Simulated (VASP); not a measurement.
# YSc (P-6m2) in VASP: further runs, part 2 of 2

VASP 6.6.1. The steps go on from the part before.

### 5 Single point, PBEsol

This run uses another cell than the first one, of 28.27 Å³/atom.

INCAR

```
PREC = Accurate
ENCUT = 520
EDIFF = 1E-6
ISMEAR = -1
SIGMA = 0.1
LREAL = False
LASPH = True
NELM = 60
ALGO = Normal
ISIF = 2
LWAVE = False
LCHARG = True
GGA = PS
LELF = True
LVHAR = True
NBANDS = 18
```

KPOINTS

```
Automatic mesh
0
Gamma
  9 9 6
```

POSCAR

```
YSc
1.0
    3.4905833745      0.0000000000      0.0000000000
   -1.7452916872      3.0229336963      0.0000000000
    0.0000000000      0.0000000000      5.3587011134
Y Sc
1 1
Direct
    0.0000000000      0.0000000000      0.0000000000
    0.3333333333      0.6666666667      0.5000000000
```

Potentials or basis: VASP PAW PBE potentials, release 64 (Y_sv, Sc_sv).

The run is started by

```
> cat potpaw_PBE.64/Y_sv/POTCAR potpaw_PBE.64/Sc_sv/POTCAR > POTCAR
> mpirun -np 1 vasp_std > vasp.out
```

OUTCAR:

```text
PREC = Accurate
   ENCUT = 520
   EDIFF = 1E-6
   ISMEAR = -1
   LREAL = False
   LASPH = True
   NELM = 60
   ISIF = 2
   GGA = PS

 ion  position               nearest neighbor table
   1  0.000  0.000  0.000-   2 3.35   2 3.35   2 3.35   2 3.35   2 3.35   2 3.35
   2  0.333  0.667  0.500-   1 3.35   1 3.35   1 3.35   1 3.35   1 3.35   1 3.35

  LATTYP: Found a hexagonal cell.
 ALAT       =     3.4905833745
 C/A-ratio  =     1.5351878292

  Lattice vectors:

 A1 = (   3.4905833745,   0.0000000000,   0.0000000000)
 A2 = (  -1.7452916872,   3.0229336963,   0.0000000000)
 A3 = (   0.0000000000,   0.0000000000,   5.3587011134)

Analysis of symmetry for initial positions (statically):
=====================================================================
 Subroutine PRICEL returns:
 Original cell was already a primitive cell.

 Routine SETGRP: Setting up the symmetry group for a
 hexagonal supercell.

 Subroutine GETGRP returns: Found 12 space group operations
 (whereof 12 operations were pure point group operations)
 out of a pool of 24 trial point group operations.
[... 159 lines left out ...]
  free energy    TOTEN  =       -13.38863871 eV

  energy without entropy =      -13.26881967  energy(sigma->0) =      -13.32872919

 E-fermi :   3.2589     XC(G=0):  -9.7946

 val. band max:        3.2292396605   @ k =   0.3333   0.1111   0.1667
 cond. band min:       3.2715576964   @ k =   0.2222   0.2222   0.3333
 fundamental gap:      0.0423180360
 Fermi energy:         3.2589112575

 k-point     1 :       0.0000    0.0000    0.0000
  band No.  band energies     occupation
      1     -46.1724      2.00000
      2     -39.0039      2.00000
      3     -24.9194      2.00000
      4     -24.7915      2.00000
      5     -24.7915      2.00000
      6     -19.0579      2.00000
[... 481 lines left out ...]
      5     -24.8873      2.00000
      6     -19.1469      2.00000
[... 10 lines left out ...]
     17       7.0318      0.00000
     18       7.3378      0.00000

 [... further k-points ...]

------------------------ aborting loop because EDIFF is reached ----------------------------------------

  FORCE on cell =-STRESS in cart. coord.  units (eV):
  Direction    XX          YY          ZZ          XY          YZ          ZX
  --------------------------------------------------------------------------------------
  -------------------------------------------------------------------------------------
  Total       -0.5530750     -0.5530749     -0.3164364     -0.0000000      0.0000000      0.0000000
  in kB      -15.6714236    -15.6714218     -8.9662514     -0.0000000      0.0000000      0.0000000
  external PRESSURE =     -13.4363656 kB  Pullay stress =       0.0000000 kB

 VOLUME and BASIS-vectors are now :
 -----------------------------------------------------------------------------
  energy-cutoff  :      520.00
  volume of cell :       56.54
      direct lattice vectors                 reciprocal lattice vectors
     3.490583374  0.000000000  0.000000000     0.286485064  0.165402238  0.000000000
    -1.745291687  3.022933696  0.000000000     0.000000000  0.330804477  0.000000000
     0.000000000  0.000000000  5.358701113     0.000000000  0.000000000  0.186612386

 POSITION                                       TOTAL-FORCE (eV/Angst)
 -----------------------------------------------------------------------------------
      0.00000      0.00000      0.00000        -0.000000      0.000000      0.000000
     -0.00000      2.01529      2.67935         0.000000     -0.000000      0.000000
 -----------------------------------------------------------------------------------
    total drift:                                0.000000      0.000000     -0.000000

  FREE ENERGIE OF THE ION-ELECTRON SYSTEM (eV)
  ---------------------------------------------------
  free  energy   TOTEN  =       -13.3886387120 eV

  energy  without entropy=      -13.2688196708  energy(sigma->0) =      -13.32872919
```

OSZICAR:

```text
N       E                     dE             d eps       ncg     rms          rms(c)
DAV:   1     0.217082350230E+03    0.21708E+03   -0.11201E+04  1728   0.123E+03
DAV:   2    -0.296263281221E+01   -0.22004E+03   -0.21701E+03  1736   0.385E+02
DAV:   3    -0.139802555053E+02   -0.11018E+02   -0.10728E+02  2570   0.863E+01
DAV:   4    -0.145930301632E+02   -0.61277E+00   -0.61084E+00  2840   0.177E+01
DAV:   5    -0.146068367337E+02   -0.13807E-01   -0.13799E-01  2592   0.189E+00    0.299E+01
DAV:   6    -0.136879160212E+02    0.91892E+00   -0.72790E+00  2588   0.171E+01    0.107E+01
DAV:   7    -0.136248342552E+02    0.63082E-01   -0.58818E+00  2626   0.815E+00    0.127E+01
DAV:   8    -0.133954961996E+02    0.22934E+00   -0.16598E+00  2622   0.752E+00    0.189E+00
DAV:   9    -0.133994408278E+02   -0.39446E-02   -0.17250E-01  2490   0.381E+00    0.697E-01
DAV:  10    -0.133886982289E+02    0.10743E-01   -0.77241E-02  2536   0.171E+00    0.158E-01
DAV:  11    -0.133886484033E+02    0.49826E-04   -0.19591E-03  2814   0.242E-01    0.444E-02
DAV:  12    -0.133886395641E+02    0.88392E-05   -0.17118E-04  2662   0.647E-02    0.218E-02
DAV:  13    -0.133886391066E+02    0.45754E-06   -0.42024E-05  2696   0.407E-02    0.570E-03
DAV:  14    -0.133886387120E+02    0.39457E-06   -0.52202E-06  2116   0.153E-02
   1 F= -.13388639E+02 E0= -.13328729E+02  d E =-.119819E+00
```

stdout:

```text
POSCAR found type information on POSCAR Y Sc
 POSCAR found :  2 types and       2 ions
 scaLAPACK will be used
 -----------------------------------------------------------------------------
|                                                                             |
|                                                                             |
|     You enforced a specific xc type in the INCAR file but a different       |
|     I HOPE YOU KNOW WHAT YOU ARE DOING!                                     |
|                                                                             |
 -----------------------------------------------------------------------------

 LDA part: xc-table for (Slater+PW92), standard interpolation
 POSCAR, INCAR and KPOINTS ok, starting setup
 FFT: planning ... GRIDC
 FFT: planning ... GRID_SOFT
 FFT: planning ... GRID
 WAVECAR not read
 entering main loop
```

Run time: 60 s. Hardware: 1 thread of Intel Xeon 8259CL, shared host; peak memory 0.23 GiB.

Results:

| Quantity | Value |
| --- | --- |
| Free energy | -13.3886 eV |
| Pressure | -1.3 GPa |
| Band gap on the k mesh | zero (bands 11 and 12 overlap by 1.50 eV) |

Stress tensor (GPa, compression positive):
```
-1.57  0.00  0.00
 0.00 -1.57  0.00
 0.00  0.00 -0.90
```

Caveat: the PAW data sets were made with another functional, which shifts forces and pressure a little.

### 6 Summary

| cell | gap on the mesh (eV) | pressure (GPa) |
| --- | --- | --- |
| a = 3.399, b = 3.399, c = 5.218 Å, angles 90.0, 90.0, 120.0°, 2 atoms | none | 2.6 |
| a = 3.430, b = 3.430, c = 5.265 Å, angles 90.0, 90.0, 120.0°, 2 atoms | none | 1.1 |
| a = 3.460, b = 3.460, c = 5.313 Å, angles 90.0, 90.0, 120.0°, 2 atoms | none | -0.2 |
| a = 3.491, b = 3.491, c = 5.359 Å, angles 90.0, 90.0, 120.0°, 2 atoms | none | -1.3 |

Alike in all rows: task single point; level PBEsol; potentials or basis VASP PAW PBE potentials, release 64 (Y_sv, Sc_sv); no spin polarisation; k mesh 9 × 9 × 6; cutoff (eV) 520; smearing fermi-dirac 0.1 eV.

Caveats: the PAW data sets were made with another functional, which shifts forces and pressure a little.

Total energies depend on the potentials used, so only differences within one code and one set of settings carry meaning.
